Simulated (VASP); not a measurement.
# Rb8Li4Ga4SbF23 (a cell with a defect) in VASP: notebook

Rb8Li4Ga4SbF23 (a cell with a defect) is run at these levels: PBEsol; tasks: single point.

Program: VASP 6.6.1. These are calculated values, not measurements. Logs are shortened: lines on timing, memory, paths and dates and some standing lists are left out, and cuts for length are marked.

## (1) The cell of the first run

The cell holds a defect, 40 atoms: a = 8.156 Å, b = 8.156 Å, c = 8.156 Å, α = 90.00°, β = 90.00°, γ = 90.00°.

## (2) Single point, PBEsol, collinear spin

INCAR reads:

```
SYSTEM = Rb8Li4Ga4SbF23
  PREC = Accurate
  ENCUT = 520
  EDIFF = 1E-6
  ISMEAR = -1
  SIGMA = 0.01
  LREAL = Auto
  LASPH = .TRUE.
  NELM = 150
  ALGO = Normal
  ISIF = 2
  LWAVE = .FALSE.
  LCHARG = .TRUE.
  ISPIN = 2
  MAGMOM = 0.03 0 0.02 0 0.02 0 0 0 0 0 0 0 0.2 0 0 0 0.07 0 0.01 0.01 0 0 0.06 0 0.07 0 0.01 0.02 0.07 0 0 0 0.04 0 0 0.08 0 0 0 0.25
  LORBIT = 11
  NUPDOWN = 2.0
  GGA = PS
  LELF = .TRUE.
  LVHAR = .TRUE.
  NBANDS = 181
  NELECT = 304.0
```

KPOINTS reads:

```
regular mesh
0
G
  1 1 1
  0 0 0
```

POSCAR reads:

```
Rb8Li4Ga4SbF23
1.0
    8.1562240340      0.0000000000      0.0000000000
    0.0000000000      8.1562240340      0.0000000000
    0.0000000000      0.0000000000      8.1562240340
Rb Li Ga F Sb
8 4 4 23 1
Direct
    0.2223668665      0.2351944708      0.2181683356
    0.2546384946      0.7434558996      0.7537493414
    0.7660384345      0.2400544076      0.7558433010
    0.7591443205      0.7617803127      0.2456341731
    0.2126027856      0.2393174519      0.8082083000
    0.2518191099      0.7516076170      0.2390636308
    0.7580306647      0.2341626512      0.2506886751
    0.7557348614      0.7496134166      0.7496734144
    0.0118535347     -0.0275132960      0.5014667511
   -0.0243159620      0.5086390533      0.0190209579
    0.5032990985     -0.0253889820     -0.0031306106
    0.5575877042      0.5552244527      0.4546001175
   -0.0032272003     -0.0145461126     -0.0010424719
    0.0046687333      0.5085627456      0.4963396745
    0.5012587774     -0.0075485687      0.5004503621
    0.5077908708      0.5060092677      0.0027844347
    0.0001822370     -0.0102509544      0.2539109217
    0.0014458154      0.5028889309      0.7311177674
    0.5092164136     -0.0306495644      0.7531739384
    0.5135960531      0.5233066967      0.2329965853
    0.2509200267     -0.0556224365      0.4961745412
    0.2730449541      0.5030537185      0.0072451720
    0.7506599545     -0.0087951023     -0.0017200311
    0.7730414770      0.5138571895      0.4931712987
   -0.0001639253     -0.0117248315      0.7442056492
   -0.0015074522      0.5083812145      0.2594031954
    0.5063618584     -0.0216991973      0.2482000954
    0.5128768912      0.5168355646      0.7759071764
   -0.0278870610      0.2844368512      0.0098341943
   -0.0158025065      0.7414176933      0.4994595316
    0.5062998213      0.7392205493      0.0028258494
    0.0004426590      0.2774055540      0.4943550908
   -0.0015833580      0.7435095339     -0.0021793864
    0.5071202631      0.2738658776      0.0071189642
    0.5187046938      0.7617116656      0.4964007035
    0.2645256637     -0.0187630547      0.0003569187
    0.2265457632      0.5480927273      0.4875502393
    0.7530396032     -0.0149753068      0.5002364484
    0.7413693174      0.5106174486      0.0050090587
    0.4460466675      0.2845484258      0.5193322039
```

Potentials or basis: VASP PAW PBE potentials, release 64 (Rb_sv, Li_sv, Ga_d, F, Sb).

On the command line:

```console
cat potpaw_PBE.64/Rb_sv/POTCAR potpaw_PBE.64/Li_sv/POTCAR potpaw_PBE.64/Ga_d/POTCAR potpaw_PBE.64/F/POTCAR potpaw_PBE.64/Sb/POTCAR > POTCAR
mpirun -np 1 vasp_gam > vasp.out
```

OUTCAR:

```text
SYSTEM = Rb8Li4Ga4SbF23
   PREC = Accurate
   ENCUT = 520
   EDIFF = 1E-6
   ISMEAR = -1
   LREAL = Auto
   LASPH = .TRUE.
   NELM = 150
   ISIF = 2
   ISPIN = 2
   LORBIT = 11
   NUPDOWN = 2.0
   GGA = PS
   NELECT = 304.0

 ion  position               nearest neighbor table
   1  0.222  0.235  0.218-  29 2.69  17 2.72  36 2.75  22 2.81  26 2.90  34 2.91  32 2.91  40 3.09
                            27 3.13  13 3.28  21 3.29  20 3.34   5 3.34  37 3.37  10 3.41   9 3.59
   2  0.255  0.743  0.754-  21 2.66  37 2.70  19 2.78  36 2.80  28 2.81  22 2.85  18 2.85  25 2.88
                            33 2.89  31 2.89  35 3.01  30 3.03  11 3.41   9 3.41  16 3.48  14 3.50
   3  0.766  0.240  0.756-  29 2.69  25 2.80  23 2.84  32 2.88  18 2.88  38 2.95  34 2.96  39 3.01
                            19 3.04  28 3.06  24 3.10  40 3.27  13 3.43  10 3.51  14 3.61  15 3.62
   4  0.759  0.762  0.246-  17 2.71  27 2.71  23 2.75  38 2.76  30 2.77  20 2.79  33 2.81  35 2.83
                            39 2.84  26 2.85  24 2.86  31 2.87  12 2.91  10 3.29  13 3.34  11 3.39
   5  0.213  0.239  0.808-  29 2.59  36 2.66  25 2.73  22 2.74  18 2.83  34 2.91  40 3.05  32 3.11
                            13 3.13  19 3.30   1 3.34  28 3.35  10 3.39  21 3.52  11 3.56  16 3.61
   6  0.252  0.752  0.239-  21 2.62  37 2.63  36 2.70  22 2.78  27 2.78  17 2.83  20 2.83  31 2.83
                            33 2.85  26 2.87  35 3.02  30 3.05  11 3.38   9 3.41  13 3.44  12 3.45
   7  0.758  0.234  0.251-  29 2.66  17 2.81  32 2.83  23 2.86  34 2.87  38 2.88  27 2.93  26 2.98
                            39 3.02  24 3.02  20 3.09  40 3.38  10 3.43  13 3.48  12 3.51  15 3.52
   8  0.756  0.750  0.750-  19 2.69  28 2.75  30 2.76  25 2.78  38 2.80  23 2.83  35 2.83  33 2.83
                            18 2.84  24 2.85  39 2.85  31 2.90  12 3.30  11 3.42  13 3.42   9 3.43
   9  0.012  0.972  0.501-  30 1.90  21 1.96  25 1.99  17 2.03  38 2.11   4 3.40   2 3.41   6 3.41
                             8 3.43   1 3.59   7 3.61   3 3.62   5 3.70
  10  0.976  0.509  0.019-  29 1.83  39 1.91  33 1.93  26 1.97   4 3.29   5 3.39   1 3.41   7 3.43
                             8 3.45   6 3.50   3 3.51   2 3.68
  11  0.503  0.975  0.997-  31 1.92  36 1.95  19 1.99  23 2.02  27 2.05   6 3.38   4 3.39   2 3.41
                             8 3.42   5 3.56   1 3.61   7 3.62   3 3.63
  12  0.558  0.555  0.455-  35 1.75  24 1.82  20 1.86  40 2.45   4 2.91   8 3.30   6 3.45   7 3.51
                             2 3.80   3 3.94
  13  0.997  0.985  0.999-  33 1.97  23 2.01  25 2.08  17 2.08  36 2.18   5 3.13   1 3.28   4 3.34
                             8 3.42   3 3.43   6 3.44   7 3.48   2 3.51
  14  0.005  0.509  0.496-  37 1.84  32 1.89  24 1.89  30 1.91  18 1.92  26 1.93   2 3.50   8 3.50
                             6 3.52   4 3.53   3 3.61   7 3.62   1 3.64   5 3.76
  15  0.501  0.992  0.500-  35 1.89  38 2.05  27 2.06  19 2.07  21 2.08  40 2.43   4 3.50   8 3.52
                             7 3.52   2 3.53   6 3.54   3 3.62   1 3.79   5 3.99
  16  0.508  0.506  0.003-  28 1.85  20 1.88  34 1.89  31 1.90  39 1.91  22 1.92   6 3.48   2 3.48
                             8 3.51   4 3.53   5 3.61   7 3.63   3 3.63   1 3.66
  17  0.000  0.990  0.254-   9 2.03  13 2.08   4 2.71   1 2.72   7 2.81   6 2.83
  18  0.001  0.503  0.731-  14 1.92   5 2.83   8 2.84   2 2.85   3 2.88
  19  0.509  0.969  0.753-  11 1.99  15 2.07   8 2.69   2 2.78   3 3.04   5 3.30
  20  0.514  0.523  0.233-  12 1.86  16 1.88   4 2.79   6 2.83   7 3.09   1 3.34
  21  0.251  0.944  0.496-   9 1.96  15 2.08   6 2.62   2 2.66   1 3.29   5 3.52
  22  0.273  0.503  0.007-  16 1.92   5 2.74   6 2.78   1 2.81   2 2.85
  23  0.751  0.991  0.998-  13 2.01  11 2.02   4 2.75   8 2.83   3 2.84   7 2.86
  24  0.773  0.514  0.493-  12 1.82  14 1.89   8 2.85   4 2.86   7 3.02   3 3.10
  25  1.000  0.988  0.744-   9 1.99  13 2.08   5 2.73   8 2.78   3 2.80   2 2.88
  26  0.998  0.508  0.259-  14 1.93  10 1.97   4 2.85   6 2.87   1 2.90   7 2.98
[... 37 lines left out ...]
  ---------------------------------------------------
  free energy    TOTEN  =      -174.73333115 eV

  energy without entropy =     -174.73333115  energy(sigma->0) =     -174.73333115

 E-fermi :   3.7156     XC(G=0): -10.2049

 val. band max:        3.5205332141   @ k =   0.0000   0.0000   0.0000
 cond. band min:       3.9109679495   @ k =   0.0000   0.0000   0.0000
 fundamental gap:      0.3904347354
 Fermi energy:         3.6265303084

 spin component 1

 k-point     1 :       0.0000    0.0000    0.0000
  band No.  band energies     occupation
      1     -41.9055      1.00000
      2     -41.8234      1.00000
      3     -41.6714      1.00000
      4     -41.6445      1.00000
      5     -23.6490      1.00000
      6     -23.5023      1.00000
[... 156 lines left out ...]
    163       8.5688      0.00000
    164       8.6695      0.00000
 Fermi energy:         3.7155827999

 spin component 2

 k-point     1 :       0.0000    0.0000    0.0000
  band No.  band energies     occupation
      1     -41.8959      1.00000
      2     -41.8240      1.00000
      3     -41.6623      1.00000
      4     -41.6354      1.00000
      5     -23.6181      1.00000
      6     -23.4863      1.00000
[... 156 lines left out ...]
    163       8.6641      0.00000
    164       8.7459      0.00000
 [bands above 164 left out]

------------------------ aborting loop because EDIFF is reached ----------------------------------------

  FORCE on cell =-STRESS in cart. coord.  units (eV):
  Direction    XX          YY          ZZ          XY          YZ          ZX
  --------------------------------------------------------------------------------------
  -------------------------------------------------------------------------------------
  Total       36.6470637     40.2347707     35.6651410      0.7735573     -1.1533618     -1.1469780
  in kB      108.2137197    118.8077233    105.3142378      2.2842078     -3.4057182     -3.3868676
  external PRESSURE =     110.7785603 kB  Pullay stress =       0.0000000 kB

 VOLUME and BASIS-vectors are now :
 -----------------------------------------------------------------------------
  energy-cutoff  :      520.00
  volume of cell :      542.58
      direct lattice vectors                 reciprocal lattice vectors
     8.156224034  0.000000000  0.000000000     0.122605754  0.000000000  0.000000000
     0.000000000  8.156224034  0.000000000     0.000000000  0.122605754  0.000000000
     0.000000000  0.000000000  8.156224034     0.000000000  0.000000000  0.122605754

 POSITION                                       TOTAL-FORCE (eV/Angst)
 -----------------------------------------------------------------------------------
      1.81367      1.91830      1.77943         0.011713     -0.001354      0.006797
      2.07689      6.06379      6.14775        -0.004219     -0.000519      0.004140
      6.24798      1.95794      6.16483        -0.011410     -0.000871     -0.008782
      6.19175      6.21325      2.00345         0.003864     -0.000061     -0.005233
      1.73404      1.95193      6.59193         0.018166      0.000282     -0.018900
      2.05389      6.13028      1.94986        -0.003989      0.000437     -0.006197
[... 32 lines left out ...]
      6.04677      4.16471      0.04086         0.068149     -0.004676      0.001243
      3.63806      2.32084      4.23579        -0.014983      0.029792      0.007180
 -----------------------------------------------------------------------------------
    total drift:                                0.000431     -0.000802     -0.001162

  FREE ENERGIE OF THE ION-ELECTRON SYSTEM (eV)
  ---------------------------------------------------
  free  energy   TOTEN  =      -174.7333311540 eV

  energy  without entropy=     -174.7333311526  energy(sigma->0) =     -174.73333115

 total charge

# of ion       s       p       d       tot
------------------------------------------
    1        1.947   5.359   0.055   7.361
    2        1.941   5.375   0.037   7.353
    3        1.943   5.365   0.041   7.349
    4        1.943   5.377   0.043   7.363
    5        1.953   5.361   0.063   7.377
    6        1.943   5.378   0.042   7.362
[... 32 lines left out ...]
   39        1.734   4.384   0.000   6.118
   40        1.190   1.471   0.017   2.677
--------------------------------------------------
tot         67.777 147.737  41.341 256.855

 magnetization (x)

# of ion       s       p       d       tot
------------------------------------------
    1        0.006   0.018   0.010   0.034
    2        0.001   0.000   0.000   0.001
    3        0.003   0.009   0.006   0.018
    4        0.001   0.000   0.000   0.001
    5        0.002   0.009   0.005   0.016
    6        0.001   0.000  -0.000   0.001
[... 32 lines left out ...]
   39        0.001  -0.000   0.000   0.000
   40        0.005   0.343   0.001   0.349
--------------------------------------------------
tot          0.474   0.787   0.031   1.292
```

Wall time 9.4 min (1 thread of AMD EPYC, shared host); peak memory 0.8 GiB.

Results:

```yaml
Free_energy: -174.7333 eV
Largest_force: 0.113 eV/Å
Net_moment: 2.00 μB per cell
Site_moments: Rb +0.03, +0.00, +0.02 (each value once); Li +0.00, -0.00 (each value once); Ga +0.44, +0.00, -0.00, +0.01; F +0.06, +0.00, +0.01, +0.07, +0.02, +0.04, -0.00 (each value once); Sb +0.35 μB
Valence_electrons_inside_the_program's_atomic_spheres: Rb 7.36, 7.35, 7.38 (each value once); Li 2.06, 2.07, 2.12 (each value once); Ga 11.51, 11.72, 11.62, 11.73; F 6.09, 6.10, 6.12, 6.11, 6.13 (each value once); Sb 2.68
```

Forces on the atoms (eV/Å):
```
Rb   0.012 -0.001  0.007
Rb  -0.004 -0.001  0.004
Rb  -0.011 -0.001 -0.009
Rb   0.004  0.000 -0.005
Rb   0.018  0.000 -0.019
Rb  -0.004  0.000 -0.006
Rb  -0.011 -0.001  0.010
Rb   0.005  0.001  0.006
Li  -0.006  0.016 -0.004
Li   0.011  0.027 -0.016
Li   0.004  0.013  0.008
Li  -0.009 -0.005  0.005
Ga   0.037  0.053 -0.002
Ga  -0.018 -0.012 -0.003
Ga  -0.006  0.058  0.005
Ga  -0.003 -0.016  0.015
F   -0.001  0.003  0.042
F   -0.005 -0.003  0.081
F   -0.003  0.002  0.039
F    0.004 -0.001  0.071
F   -0.040  0.002  0.001
F   -0.074 -0.002  0.004
F   -0.054  0.002  0.002
F   -0.057 -0.006  0.000
F    0.000  0.000 -0.035
F   -0.002 -0.002 -0.059
F   -0.001 -0.003 -0.048
F    0.000 -0.010 -0.111
F   -0.011 -0.021 -0.001
F   -0.005  0.065  0.000
F    0.002  0.072 -0.001
F   -0.001 -0.084  0.000
F    0.003 -0.055  0.003
F   -0.004 -0.078 -0.001
F   -0.005 -0.031  0.005
F    0.016 -0.002  0.000
F    0.113  0.001  0.000
F    0.052 -0.005  0.002
F    0.068 -0.005  0.001
Sb  -0.015  0.030  0.007
```

Caveat: the k points lie up to 0.77 Å⁻¹ apart; the cell carries a net charge on a neutralising background, which shifts energy and pressure; the cell is charged against a uniform background, so pressure and absolute levels hang on convention; the cutoff is under 1.25 times the usual one of these potentials, so pressure, stress and relaxed cells hold a basis-set (Pulay) error; the moment is held away from its start; the PAW data sets were made with another functional, which shifts forces and pressure a little; spin-orbit coupling is left out, which moves the levels of the heavy elements; the total moment is fixed, so each spin has its own Fermi level and the state may be an excited one.

## (3) Single point, PBEsol, collinear spin

INCAR reads:

```
SYSTEM = Rb8Li4Ga4SbF23
  ALGO = Normal
  EDIFF = 1E-6
  ENCUT = 520
  GGA = PS
  ISIF = 2
  ISMEAR = -1
  ISPIN = 2
  LASPH = .TRUE.
  LCHARG = .TRUE.
  LELF = .TRUE.
  LORBIT = 11
  LREAL = Auto
  LVHAR = .TRUE.
  LWAVE = .FALSE.
  MAGMOM = 0.03 0 0.02 0 0 0 0.01 0 0 0 0 0 0 0 0 0 0 0 0 0 0.01 0 0 0.02 0 0 0 0 0.01 0 0 0 0 0 0 0 0.01 0.01 0 0.24
  NBANDS = 181
  NELECT = 303.0
  NELM = 150
  NUPDOWN = 1.0
  PREC = Accurate
  SIGMA = 0.01
```

KPOINTS reads:

```
k-points
0
G
  1 1 1
  0 0 0
```

POSCAR reads:

```
Rb8Li4Ga4SbF23
1.0
    8.1562240340      0.0000000000      0.0000000000
    0.0000000000      8.1562240340      0.0000000000
    0.0000000000      0.0000000000      8.1562240340
Rb Li Ga F Sb
8 4 4 23 1
Direct
    0.2211044083      0.2401176690      0.2250645259
    0.2494138928      0.7590991010      0.7584298963
    0.7527509684      0.2436689338      0.7623205418
    0.7537672052      0.7439023663      0.2568129748
    0.2548784718      0.2384958630      0.7580894813
    0.2427544168      0.7511804503      0.2527206078
    0.8062169370      0.2497138649      0.2213721090
    0.7491643252      0.7478037474      0.7523880650
   -0.0002223429     -0.0242811290      0.5154801871
    0.0132260758      0.5182152585     -0.0192533002
    0.5078900814     -0.0267094576      0.0085074240
    0.4572899575      0.5560217009      0.5576221722
    0.0001913757     -0.0139205140     -0.0079552252
    0.0049917640      0.5045962438      0.5095230036
    0.5011081597     -0.0079842449      0.5005847039
    0.4985497211      0.5070781998      0.0048712885
    0.0009037632     -0.0129748273      0.2244573332
    0.0049071874      0.4995190875      0.7473601031
    0.5023610892     -0.0150160078      0.7603921214
    0.4908075747      0.5447967455      0.2262232279
    0.2422606906     -0.0213354553      0.5034407441
    0.2566547189      0.5018991914     -0.0009666469
    0.7682899903     -0.0084104360     -0.0019342115
    0.7786363567      0.5124858912      0.5115991856
   -0.0010648286     -0.0135975130      0.7605999867
    0.0100618598      0.5051000101      0.2713080270
    0.4979677626     -0.0525125939      0.2443569897
    0.4952606471      0.5128650985      0.7744904624
    0.0067402705      0.2216476169     -0.0241198213
    0.0028618177      0.7383452163      0.5083596566
    0.5012782719      0.7401271415     -0.0143246435
    0.0104926899      0.2723109128      0.5054608625
   -0.0012236907      0.7522889740     -0.0046658010
    0.4987229266      0.2762443048      0.0017597332
    0.4984118487      0.7635532984      0.5173516663
    0.2322906402     -0.0110129415     -0.0023705601
    0.2337410274      0.5234291284      0.5161826081
    0.7610344617     -0.0261104331      0.5056091057
    0.7381100033      0.5016020331      0.0011199315
    0.5159382449      0.2827163796      0.4486235623
```

Potentials or basis: VASP PAW PBE potentials, release 64 (Rb_sv, Li_sv, Ga_d, F, Sb).

On the command line:

```console
cat potpaw_PBE.64/Rb_sv/POTCAR potpaw_PBE.64/Li_sv/POTCAR potpaw_PBE.64/Ga_d/POTCAR potpaw_PBE.64/F/POTCAR potpaw_PBE.64/Sb/POTCAR > POTCAR
mpirun -np 1 vasp_gam > vasp.out
```

Run time: 10 min. Hardware: 1 thread of AMD EPYC, shared host; peak memory 0.81 GiB.

The run converged. Its results:

```
Free energy                                           : -179.3079 eV
Largest force                                         : 0.113 eV/Å
Net moment                                            : 1.00 μB per cell
Site moments                                          : Rb +0.03, +0.00, +0.02, -0.00, +0.01 (each value once); Li +0.00, -0.00 (each value once); Ga -0.00, +0.00 (each value once); F +0.00, -0.00, +0.01, +0.02 (each value once); Sb +0.35 μB
Valence electrons inside the program's atomic spheres : Rb 7.36, 7.34, 7.35, 7.37 (each value once); Li 2.05, 2.11 (each value once); Ga 11.70, 11.69, 11.59, 11.68; F 6.11, 6.08, 6.10, 6.09, 6.12, 6.13 (each value once); Sb 2.67
```

Forces on the atoms (eV/Å):
```
Rb   0.010  0.001  0.007
Rb  -0.002 -0.003  0.002
Rb  -0.002  0.000 -0.004
Rb   0.006  0.000 -0.003
Rb   0.001  0.001 -0.003
Rb  -0.006 -0.001 -0.003
Rb  -0.018  0.003  0.014
Rb   0.001 -0.002  0.002
Li   0.005  0.012 -0.005
Li  -0.005 -0.015  0.015
Li   0.000  0.014 -0.005
Li   0.005 -0.006 -0.009
Ga  -0.003  0.001 -0.001
Ga   0.014 -0.008  0.003
Ga   0.001  0.067 -0.010
Ga   0.001 -0.016 -0.013
F    0.000 -0.008  0.084
F   -0.001  0.002  0.052
F    0.002 -0.006  0.038
F   -0.001  0.003  0.113
F   -0.032  0.000 -0.003
F   -0.050 -0.002  0.000
F   -0.084 -0.001  0.005
F   -0.111 -0.004  0.000
F    0.000 -0.001 -0.082
F    0.001  0.007 -0.062
F   -0.001  0.001 -0.027
F   -0.002  0.000 -0.067
F    0.006  0.068 -0.016
F    0.001  0.069 -0.001
F    0.000  0.071 -0.007
F   -0.001 -0.081  0.002
F   -0.001 -0.066  0.002
F    0.001 -0.086 -0.003
F    0.000 -0.042  0.000
F    0.088 -0.004  0.006
F    0.076 -0.003 -0.003
F    0.029  0.007  0.003
F    0.062  0.000 -0.002
Sb   0.011  0.031 -0.019
```

Caveat: the k points lie up to 0.77 Å⁻¹ apart; the cell carries a net charge on a neutralising background, which shifts energy and pressure; the cell is charged against a uniform background, so pressure and absolute levels hang on convention; the cutoff is under 1.25 times the usual one of these potentials, so pressure, stress and relaxed cells hold a basis-set (Pulay) error; the PAW data sets were made with another functional, which shifts forces and pressure a little; spin-orbit coupling is left out, which moves the levels of the heavy elements; the total moment is fixed, so each spin has its own Fermi level and the state may be an excited one.
